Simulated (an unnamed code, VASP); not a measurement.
# Cross-check of Sn between VASP and the unnamed code

One calculation is typed for both programs; each brings its own data sets. How far apart do they land? The cell is taken from a series of runs on this material, whose earlier steps may have relaxed, scaled, displaced or heated it; both programs get it as it stands.

Program: the unnamed code. Level of theory: plane waves, with VASP 6.6.1 beside it; LDA. Results are calculated unless marked as measured.

## (1) Set-up

Symmetry: Fd-3m, No. 227, cubic system. The conventional cell has a = 6.472 Å, b = 6.472 Å, c = 6.472 Å, α = 90.00°, β = 90.00°, γ = 90.00°. Nearest to Sn lie 4 Sn at 2.80 Å.

## (2) the unnamed code: zone-centre phonons, LDA

The unnamed code runs on its default PAW (the set named soft_2) files.

Second derivatives magnify differences that forces hide, and they need a tight electronic threshold.

Input file input.yaml:

```yaml
crystal:
  lattice:
    - [0.0, 3.2362324035, 3.2362324035]
    - [3.2362324035, 0.0, 3.2362324035]
    - [3.2362324035, 3.2362324035, 0.0]
  atoms:
    - { symbol: Sn, position: [0.0, 0.0, 0.0] }
    - { symbol: Sn, position: [0.25, 0.25, 0.25] }
kpoints:
  mp_grid: { grid: [16, 16, 16] }
hamiltonian:
  xc: lda
scf:
  occupations: { method: methfessel_paxton, width: 0.2 }
output:
  eigenvalues: true
phonons:
  method: dfpt
  qmesh: [4, 4, 4]
  temperatures: { t_max: 1000, t_step: 50 }
  qpath:
    path:
      - [[0.0, 0.0, 0.0], [0.5, 0.0, 0.5], [0.625, 0.25, 0.625]]
      - [[0.375, 0.375, 0.75], [0.0, 0.0, 0.0], [0.5, 0.5, 0.5], [0.5, 0.25, 0.75], [0.5, 0.0, 0.5]]
    npoints: 10
```

Run with:

```sh
$ dft run input.yaml --threads 4 --pin off --max-ram 14336MiB --backend cpu --events-out ev --progress --plain --runs-dir out
```

Numbers of over 12 decimals in the logs are rounded to 6 here.

Log:

```text
Engine: dft, aarch64-unknown-linux-gnu
Pseudopotentials: kind: paw
Pseudopotential: Sn, paw, valence charge 14, recommended cutoff 420 eV (normal), Sn.paw
Functional definition: SPW92
  exchange = slater_x
  correlation = pw_c
Crystal: 2 atoms, lattice volume = 67.787 Å³
Basis set: ecut = 420 eV, 1363 PW (Γ), exchange–correlation on 64×64×64 points (8 copies of the dense FFT grid, shifted against one another)
Bands: 18, of which v1, the nominal top of the filled ones, is band 14 counted from 1 (13 counted from 0)
Symmetry: 48 space group operations
k-points: 145 of 4096
Non-local potential: Sn, projectors of the file, l = 0: 2, l = 1: 2, l = 2: 2, l = 3: 2
PAW form: soft (Blöchl's): semilocal exchange-correlation on the pseudo side does not see the compensation charge
PAW frozen core: Sn, regenerated for the run's functional, and the local potential with it (the file was generated under x = pbe(κ = 0.804, μ = 0.219515), c = pbe(β = 0.066725))
PAW one-centre angular grid: Sn, 590 points (default); XC on 64 Gauss nodes
Initial density: superposition of atomic densities (neutral atoms: chi_scale 0, normalization atom), corrected by the library's trained network
Initial wavefunctions: pseudopotential atomic-orbital guess
Functional: x = slater, c = lda
SCF iter   1: F=—  HF=-11759.034629 eV  |F-HF|=—  |Δ(HF+E_count)|=         —  Δρ=6.16e-3  dr2=1.12e-2  ethr=1.77e-3  ⟨swp⟩=5.4  Hψ=13286  notcnv=0
preconditioner: auto → Kerker (q_TF=auto, 2.354 Å⁻¹)  [metal: Δε(μ)=0.084 eV  Ē_g=20.011 eV  σ=0.200 eV  W_gap=0.33  n_scr=14 (ndim 8)  ℏωp=23.9 eV  f_vac=0.092  D(μ)=0.11/eV (n_scr^D=0)]
SCF iter   2: F=—  HF=-11759.030544 eV  |F-HF|=—  |Δ(HF+E_count)|=   4.08e-3  S|Δr|=    0.00e0  Δρ=2.77e-3  dr2=2.25e-3  ethr=4.01e-5  ⟨swp⟩=2.7  Hψ=5838  notcnv=0
SCF iter   3: F=—  HF=-11759.030122 eV  |F-HF|=—  |Δ(HF+E_count)|=   4.22e-4  S|Δr|=    0.00e0  Δρ=5.49e-4  dr2=1.54e-4  ethr=8.05e-6  ⟨swp⟩=3.0  Hψ=4591  notcnv=0
SCF iter   4: F=—  HF=-11759.030163 eV  |F-HF|=—  |Δ(HF+E_count)|=   4.08e-5  S|Δr|=    0.00e0  Δρ=1.19e-4  dr2=2.25e-5  ethr=5.51e-7  ⟨swp⟩=1.2  Hψ=2638  notcnv=0
SCF iter   5: F=—  HF=-11759.030169 eV  |F-HF|=—  |Δ(HF+E_count)|=   6.60e-6  S|Δr|=    0.00e0  Δρ=3.55e-5  dr2=1.80e-6  ethr=8.03e-8  ⟨swp⟩=2.0  Hψ=3074  notcnv=0
SCF iter   6: F=—  HF=-11759.030169 eV  |F-HF|=—  |Δ(HF+E_count)|=   6.20e-7  S|Δr|=    0.00e0  Δρ=9.88e-6  dr2=8.74e-8  ethr=6.43e-9  ⟨swp⟩=2.0  Hψ=3197  notcnv=0
SCF iter   7: F=—  HF=-11759.030169 eV  |F-HF|=—  |Δ(HF+E_count)|=   3.53e-8  S|Δr|=    0.00e0  Δρ=1.69e-6  dr2=9.93e-10  ethr=3.12e-10  ⟨swp⟩=2.0  Hψ=4642  notcnv=0
SCF iter   8: F=—  HF=-11759.030169 eV  |F-HF|=—  |Δ(HF+E_count)|=  2.00e-10  S|Δr|=    0.00e0  Δρ=2.54e-7  dr2=4.27e-11  ethr=3.55e-12  ⟨swp⟩=2.0  Hψ=4642  notcnv=0
SCF iter   9: F=-11759.030169 eV  HF=-11759.030169 eV  |F-HF|=3.64e-12  |Δ(HF+E_count)|=  5.46e-11  S|Δr|=    0.00e0  Δρ=3.65e-8  dr2=7.56e-13  ethr=1.00e-12  ⟨swp⟩=6.6  Hψ=12378  notcnv=0
SCF 1 converged in 9 iterations: F = -11759.030169 eV  dr2 = 7.56e-13
  greatest PAW one-centre occupation: 0.992 electrons in one spin orbital (limit 2), on the Sn atom at site 1 (counted from 0), in its partial waves of l = 2
NSCF: frozen V_eff on 145 k-points
NSCF: frozen V_eff on 349 k-points
DFPT response loops at q = (0, 0, 0) (fractional): preconditioner auto → Kerker (q_TF=auto, 2.354 Å⁻¹) (partly filled bands, converged f_vac=0.083); β = 1.00, the filter's whole step (`scf.mixing.beta` (0.50) is not read by the response loops under this deck's `scf.mixing.preconditioner`; to damp them name `kerker` or `kerker_dos`, under which they read `scf.mixing.beta`, and type it under 1.00, their step now; both keys bind the ground state too); Broyden in place of MSR1
NSCF: frozen V_eff on 4352 k-points
DFPT response loops at q = (0, 0, 0.25) (fractional): mixed as the last ones told, above
NSCF: frozen V_eff on 2196 k-points
DFPT response loops at q = (0, 0, -0.5) (fractional): mixed as the last ones told, above
NSCF: frozen V_eff on 2320 k-points
DFPT response loops at q = (0, 0.25, 0.25) (fractional): mixed as the last ones told, above
NSCF: frozen V_eff on 8192 k-points
DFPT response loops at q = (0, 0.25, -0.5) (fractional): mixed as the last ones told, above
NSCF: frozen V_eff on 4352 k-points
DFPT response loops at q = (0, 0.25, -0.25) (fractional): mixed as the last ones told, above
NSCF: frozen V_eff on 1242 k-points
DFPT response loops at q = (0, -0.5, -0.5) (fractional): mixed as the last ones told, above
NSCF: frozen V_eff on 2320 k-points
DFPT response loops at q = (0.25, -0.5, -0.25) (fractional): mixed as the last ones told, above
SCF converged after 9 iterations
Stability not checked: this state was not tested for a lower state beside it, because cold or Methfessel-Paxton smearing, or corrected tetrahedra, fill the levels in a way that the test cannot read (fill_not_monotonic; see scf.lower_state_search)
Free energy (F): -11759.030169 eV
Harris-Foulkes:  -11759.030169 eV  (|F-HF|=3.64e-12)
Internal energy: -11759.030419 eV  (E = F + TS)
E sigma→0 (E₀):  -11759.030231 eV
Entropy (-TS):   0.000250 eV (0.125 meV/atom)
Fermi energy:    7.603251 eV
--- Per-component energies (eV) ---
  E_band       = -253.532403
  E_kinetic    = 377.376630
  E_local      = -2302.226612  (includes V_loc(G=0)·N_el)
  E_nonlocal   = -55.309275
  E_hartree    = 1319.062208
  E_xc         = -757.277449
  E_vxc        = -196.471759  (∫ρ·V_xc dr)
  E_paw        = -7992.582247  (= ΣΔE_a)
  E_vpaw       = -715.025777  (= ΣTr[D̂ρ^β])
  E_aug_tail   = -0.000001  (compensation charges beyond the density's cutoff)
  E_ewald      = -2348.923470
  E_core_change = 0.849796  (= ΣΔE_core)
  E_smearing   = 0.000250  (= −TS)
  E_closure    = -0.000000  (closes the sum)
  Σ components = -11759.030169   (vs F -11759.030169, Δ=0.00e0)
--- Band table (eV; the first three rows and the last of 145) ---
  k-point 0: bands = [... 10 lower, -3.1219, 6.7991, 7.6852, 7.6852, 7.6852, 9.7506, 9.7506, 9.7506]
  k-point 1: bands = [... 10 lower, -3.0837, 6.2495, 7.6009, 7.6009, 7.9752, 9.8579, 9.8579, 9.9033]
  k-point 2: bands = [... 10 lower, -2.9699, 5.3414, 7.3978, 7.3978, 8.1197, 10.1180, 10.1180, 10.4130]
  k-point 144: bands = [... 10 lower, 0.0487, 0.0487, 4.5203, 4.5203, 10.9802, 10.9802, 11.6002, 11.6002]
--- Phonons (Γ-DFPT): 1 representative perturbation + reference (Σ response iterations 3) ---
  ASR residual: 1.396e-5 → 0.000e0 eV/Å²; symmetrization residual: 4.314e-11 eV/Å²
  ASR residual per site (eV/Å²): 1.40e-5 1.40e-5
  Γ frequencies (cm⁻¹): 0.00 0.00 0.00 187.07 187.07 187.07
--- Phonons (arbitrary-q DFPT): 8 irreducible q on the 4×4×4 mesh ---
  q = [0.0000, 0.0000, 0.0000] (star 1, of the zone-centre solve; hermiticity 8.65e-14, symmetrization 5.65e-12): -0.00 0.00 0.00 187.07 187.07 187.07
  q = [0.0000, 0.0000, 0.2500] (star 8, 1 solved perturbation on 2176 of 4096 k-point pairs; hermiticity 8.53e-7, symmetrization 1.58e-12): 28.63 28.63 82.56 181.03 186.89 186.89
  q = [0.0000, 0.0000, -0.5000] (star 4, 1 solved perturbation on 1098 of 4096 k-point pairs; hermiticity 6.30e-7, symmetrization 6.35e-7): 31.98 31.98 133.14 158.81 186.46 186.46
  q = [0.0000, 0.2500, 0.2500] (star 6, 2 solved perturbations in 1808 linear systems a pass and spin channel, the states on 1160 of 4096 k-point pairs; hermiticity 1.20e-7, symmetrization 9.00e-13): 37.78 37.78 85.47 181.65 181.65 184.76
  q = [0.0000, 0.2500, -0.5000] (star 24, 2 solved perturbations in 6272 linear systems a pass and spin channel, the states on 4096 of 4096 k-point pairs; hermiticity 1.53e-6, symmetrization 1.46e-9): 39.41 56.24 117.08 156.57 181.57 184.76
  q = [0.0000, 0.2500, -0.2500] (star 12, 2 solved perturbations in 3336 linear systems a pass and spin channel, the states on 2176 of 4096 k-point pairs; hermiticity 7.02e-8, symmetrization 3.12e-12): 39.93 56.71 103.73 158.87 183.09 186.80
  q = [0.0000, -0.5000, -0.5000] (star 3, 2 solved perturbations in 970 linear systems a pass and spin channel, the states on 621 of 4096 k-point pairs; hermiticity 1.26e-10, symmetrization 1.50e-10): 36.56 36.56 151.06 151.06 180.82 180.82
  q = [0.2500, -0.5000, -0.2500] (star 6, 2 solved perturbations in 1749 linear systems a pass and spin channel, the states on 1160 of 4096 k-point pairs; hermiticity 7.92e-7, symmetrization 3.96e-7): 56.17 56.17 133.42 133.42 181.72 181.72
  sum rule: each row above includes the acoustic sum rule's correction from the zone centre's row sums; it moved no ω² by more than (0.18 cm⁻¹)²
  mesh force constants: q→R imaginary residual 2.35e-18; ASR residual 1.396e-5 → 0.000e0 eV/Å²; symmetrization residual 8.882e-15 eV/Å²
  interpolated dispersion: 62 rows × 6 modes
  density of states and harmonic sums: on the 20×20×20 q-mesh, interpolated from the force constants of a 4×4×4 supercell (no non-analytic term)
  largest difference from the sums on the solved wave vectors: F 1.24e-2 eV, S 1.64e-5 and C_V 4.02e-6 eV/K
  zero-point energy: 0.044980 eV/cell   skipped modes (ω ≤ 0): 3   left out of the sums: 6.25e-5 of the cell's modes: C_V's classical limit lies that fraction below 3 k_B per atom; for a crystal, a wire or a layer, F and S can be off by more, and a phonons.interpolated_qmesh denser along its periods is the remedy for the sampling
```

Wall time 8.6 min (4 threads of Arm Neoverse V2, shared host); peak memory 8.6 GiB.

## (3) VASP: zone-centre phonons, LDA

The same cell, functional (in two slightly different forms), mesh and smearing now go to VASP, with its own data sets.

Lines of VASP's logs that name or quote its potential files are left out.

Input file INCAR:

```
SYSTEM = Sn
PREC = Accurate
ENCUT = 500
EDIFF = 1E-08
NELM = 120
ISMEAR = 1
SIGMA = 0.2
LREAL = .FALSE.
ALGO = Normal
GGA = PW92
NBANDS = 20
LORBIT = 11
LWAVE = .FALSE.
LCHARG = .FALSE.
ISIF = 2
IBRION = 8
LASPH = .TRUE.
GGA_COMPAT = .FALSE.
KPAR = 2
```

Input file POSCAR:

```
Sn
1.0
    0.0000000000      3.2362324035      3.2362324035
    3.2362324035      0.0000000000      3.2362324035
    3.2362324035      3.2362324035      0.0000000000
Sn
2
Direct
    0.0000000000      0.0000000000      1.0000000000
    0.2500000000      0.2500000000      0.2500000000
```

Input file KPOINTS:

```
Automatic mesh
0
Gamma
16 16 16
0 0 0
```

Potentials, in the order of the species: Sn_d (LDA family, release 64).

Run with:

```sh
$ mpirun -np 2 vasp_std
```

Log:

```text
[banner, memory and clock lines left out]
running    2 mpi-ranks, on    1 nodes
 distrk:  each k-point on    1 cores,    2 groups
 distr:  one band on    1 cores,    1 groups

 POSCAR found type information on POSCAR Sn
 POSCAR found :  1 types and       2 ions
|                                                                             |
|               ----> ADVICE to this user running VASP <----                  |
|                                                                             |
|     You enforced a specific xc type in the INCAR file but a different       |
|     [... a line on the potential file left out ...]
|     I HOPE YOU KNOW WHAT YOU ARE DOING!                                     |
|                                                                             |

 LDA part: xc-table for (Slater(with rela. corr.)+PW92), standard interpolation
 POSCAR, INCAR and KPOINTS ok, starting setup
 FFT: planning ... GRIDC
 FFT: planning ... GRID_SOFT
 FFT: planning ... GRID
 WAVECAR not read
 entering main loop
       N       E                     dE             d eps       ncg     rms          rms(c)
DAV:   1     0.220150572335E+03    0.22015E+03   -0.14424E+04  5856   0.197E+03
DAV:   2     0.149181625770E+02   -0.20523E+03   -0.20136E+03  5824   0.445E+02
DAV:   3    -0.824846350941E+01   -0.23167E+02   -0.23015E+02  6624   0.144E+02
DAV:   4    -0.903126698252E+01   -0.78280E+00   -0.78231E+00  6548   0.295E+01
DAV:   5    -0.906337160824E+01   -0.32105E-01   -0.32104E-01  8212   0.563E+00    0.334E+00
DAV:   6    -0.897668575411E+01    0.86686E-01   -0.42088E-02  7008   0.231E+00    0.188E+00
DAV:   7    -0.893380383263E+01    0.42882E-01   -0.62733E-02  6052   0.222E+00    0.145E-01
DAV:   8    -0.893438249832E+01   -0.57867E-03   -0.51234E-03  6680   0.785E-01    0.561E-02
DAV:   9    -0.893447566154E+01   -0.93163E-04   -0.17214E-04  7536   0.989E-02    0.147E-02
DAV:  10    -0.893447452860E+01    0.11329E-05   -0.16529E-05  7828   0.480E-02    0.422E-03
DAV:  11    -0.893447494449E+01   -0.41589E-06   -0.12689E-06  6308   0.754E-03    0.164E-03
DAV:  12    -0.893447494741E+01   -0.29127E-08   -0.61838E-08  6476   0.207E-03
   1 F= -.89344749E+01 E0= -.89345408E+01  d E =0.197418E-03
 Linear response reoptimize wavefunctions to high precision
DAV:   1    -0.893447494705E+01    0.35379E-09   -0.60733E-09  6248   0.690E-04
DAV:   2    -0.893447494705E+01   -0.27285E-11   -0.26196E-10  3808   0.170E-04
 Linear response DOF=           1
 Linear response progress:
  Degree of freedom:   1/  1
       N       E                     dE             d eps       ncg     rms          rms(c)
RMM:   1    -0.216454012365E+00   -0.21645E+00    0.60544E-01 31153   0.103E+01
RMM:   2    -0.223313487659E+00   -0.68595E-02   -0.20370E-02 43507   0.119E+00    0.703E-02
RMM:   3    -0.223488097298E+00   -0.17461E-03   -0.16820E-03 45700   0.331E-01    0.325E-02
RMM:   4    -0.223399359473E+00    0.88738E-04   -0.11729E-04 45610   0.998E-02    0.109E-02
RMM:   5    -0.223395608632E+00    0.37508E-05   -0.17009E-05 46624   0.329E-02    0.388E-03
RMM:   6    -0.223397793753E+00   -0.21851E-05    0.17758E-06 45990   0.968E-03    0.173E-03
RMM:   7    -0.223398371064E+00   -0.57731E-06   -0.62676E-07 45859   0.348E-03    0.381E-04
RMM:   8    -0.223396116465E+00    0.22546E-05   -0.15103E-07 47011   0.127E-03    0.252E-04
RMM:   9    -0.223394916843E+00    0.11996E-05   -0.13743E-07 47092   0.501E-04    0.386E-05
RMM:  10    -0.223395159044E+00   -0.24220E-06   -0.49952E-08 48811   0.217E-04    0.330E-05
RMM:  11    -0.223395044667E+00    0.11438E-06    0.25394E-08 47567   0.114E-04    0.728E-06
RMM:  12    -0.223395039161E+00    0.55062E-08    0.93261E-08 50456   0.664E-05    0.526E-06
 first order change of Fermi-energy   0.59597E-04
 force on displaced ion       1 direction 1 :  -7.704   0.000   0.000
 Linear response finished
```

From OUTCAR (step 3):

```text
ion  position               nearest neighbor table
   1  0.000  0.000  0.000-   2 2.80   2 2.80   2 2.80   2 2.80
   2  0.250  0.250  0.250-   1 2.80   1 2.80   1 2.80   1 2.80

  LATTYP: Found a face centered cubic cell.
 ALAT       =     6.4724648070

 Subroutine GETGRP returns: Found 48 space group operations
 (whereof 24 operations were pure point group operations)

The static configuration has the point symmetry T_d .
 The point group associated with its full space group is O_h .

 Found    145 irreducible k-points:

   k-points           NKPTS =    145   k-points in BZ     NKDIM =    145   number of bands    NBANDS=     20

   dimension x,y,z NGX =    36 NGY =   36 NGZ =   36
   dimension x,y,z NGXF=    72 NGYF=   72 NGZF=   72

   ENCUT  =  500.0 eV  36.75 Ry    6.06 a.u.   8.34  8.34  8.34*2*pi/ulx,y,z

   NELECT =      28.0000    total number of electrons

 k-points in reciprocal lattice and weights: Automatic mesh
   0.00000000  0.00000000  0.00000000       0.000
   0.06250000  0.00000000  0.00000000       0.002
   0.12500000  0.00000000  0.00000000       0.002
   0.18750000  0.00000000  0.00000000       0.002
   0.25000000  0.00000000  0.00000000       0.002
   0.31250000  0.00000000  0.00000000       0.002
   0.37500000  0.00000000  0.00000000       0.002
   0.43750000  0.00000000  0.00000000       0.002
   0.50000000  0.00000000  0.00000000       0.001
[...]
-0.31250000  0.50000000  0.18750000       0.003
  -0.25000000  0.50000000  0.25000000       0.001

 average (electrostatic) potential at core
       1-101.3296       2-101.3296

  Total        0.0010561      0.0010561      0.0010561      0.0000000      0.0000000      0.0000000
  in kB        0.0249610      0.0249610      0.0249610      0.0000000      0.0000000      0.0000000
  external PRESSURE =       0.0249610 kB  Pullay stress =       0.0000000 kB

  energy-cutoff  :      500.00
  volume of cell :       67.79
      direct lattice vectors                 reciprocal lattice vectors
     0.000000000  3.236232403  3.236232403    -0.154500647  0.154500647  0.154500647
     3.236232403  0.000000000  3.236232403     0.154500647 -0.154500647  0.154500647
     3.236232403  3.236232403  0.000000000     0.154500647  0.154500647 -0.154500647

 POSITION                                       TOTAL-FORCE (eV/Angst)
 -----------------------------------------------------------------------------------
      0.00000      0.00000      0.00000         0.000000      0.000000      0.000000
      1.61812      1.61812      1.61812        -0.000000     -0.000000     -0.000000
 -----------------------------------------------------------------------------------
    total drift:                                0.000000      0.000000      0.000000

 Eigenvectors and eigenvalues of the dynamical matrix
 ----------------------------------------------------

   1 f  =    5.632366 THz    35.389200 2PiTHz  187.875511 cm-1    23.293584 meV
             X         Y         Z           dx          dy          dz
      0.000000  0.000000  0.000000     0.000000   -0.707107    0.000000
      1.618116  1.618116  1.618116     0.000000    0.707107    0.000000

   2 f  =    5.632366 THz    35.389200 2PiTHz  187.875511 cm-1    23.293584 meV
             X         Y         Z           dx          dy          dz
      0.000000  0.000000  0.000000    -0.707107    0.000000    0.000000
      1.618116  1.618116  1.618116     0.707107    0.000000    0.000000

   3 f  =    5.632366 THz    35.389200 2PiTHz  187.875511 cm-1    23.293584 meV
             X         Y         Z           dx          dy          dz
      0.000000  0.000000  0.000000     0.000000    0.000000   -0.707107
      1.618116  1.618116  1.618116     0.000000    0.000000    0.707107

   4 f  =    0.000000 THz     0.000000 2PiTHz    0.000000 cm-1     0.000000 meV
             X         Y         Z           dx          dy          dz
      0.000000  0.000000  0.000000     0.707107    0.000000    0.000000
      1.618116  1.618116  1.618116     0.707107    0.000000    0.000000

   5 f  =    0.000000 THz     0.000000 2PiTHz    0.000000 cm-1     0.000000 meV
             X         Y         Z           dx          dy          dz
      0.000000  0.000000  0.000000     0.000000    0.707107    0.000000
      1.618116  1.618116  1.618116     0.000000    0.707107    0.000000

   6 f  =    0.000000 THz     0.000000 2PiTHz    0.000000 cm-1     0.000000 meV
             X         Y         Z           dx          dy          dz
      0.000000  0.000000  0.000000     0.000000    0.000000    0.707107
      1.618116  1.618116  1.618116     0.000000    0.000000    0.707107

 ELASTIC MODULI CONTR FROM IONIC RELAXATION (kBar)
 Direction    XX          YY          ZZ          XY          YZ          ZX
 --------------------------------------------------------------------------------
 XX           0.0000      0.0000      0.0000      0.0000      0.0000      0.0000
 YY           0.0000      0.0000      0.0000      0.0000      0.0000      0.0000
 ZZ           0.0000      0.0000      0.0000      0.0000      0.0000      0.0000
 XY           0.0000      0.0000      0.0000   -208.5530      0.0000      0.0000
 YZ           0.0000      0.0000      0.0000      0.0000   -208.5530      0.0000
 ZX           0.0000      0.0000      0.0000      0.0000      0.0000   -208.5530
 --------------------------------------------------------------------------------
```

## (4) Side by side

Known differences besides the potentials themselves: VASP's run holds the zone centre alone; the cutoff is 420 eV in the unnamed code and 500 eV in VASP; VASP's log shows a relativistic correction to its local exchange, the unnamed code's none. Total energies have different zeros and are not compared.

The two programs side by side:

```tsv
quantity	unnamed code	VASP	difference
optical mode 1 to 3 (cm⁻¹)	187.1	187.9	-0.43 %
```

Modes are paired by rising frequency, not by their patterns, so a pair may set unlike modes beside each other; they are those without the splitting of longitudinal modes.

## (5) What came out

- r.m.s. difference of the optical zone-centre modes, each program's sorted by frequency (zone-centre phonons, LDA): 0.81 cm⁻¹

In words: The r.m.s. difference of the optical zone-centre modes, each program's sorted by frequency is 0.81 cm⁻¹ (zone-centre phonons, LDA). How closely two codes agree says nothing of how well the functional describes the real material.

[Lines on the potential files, build, host, timing and source positions are cut from VASP's logs without a mark.]

[Logs are printed without paths, hosts, clocks, repeated set-up lines and the standing remarks that a program may print on its own settings, such as how far it seeks lower states.]

[Hosts, paths, dates, database ids (printed as entryN), source tags and the programs' standing remarks are cut or masked in the printed files.]

[VASP runs that did not converge can be left out without a line of their own.]
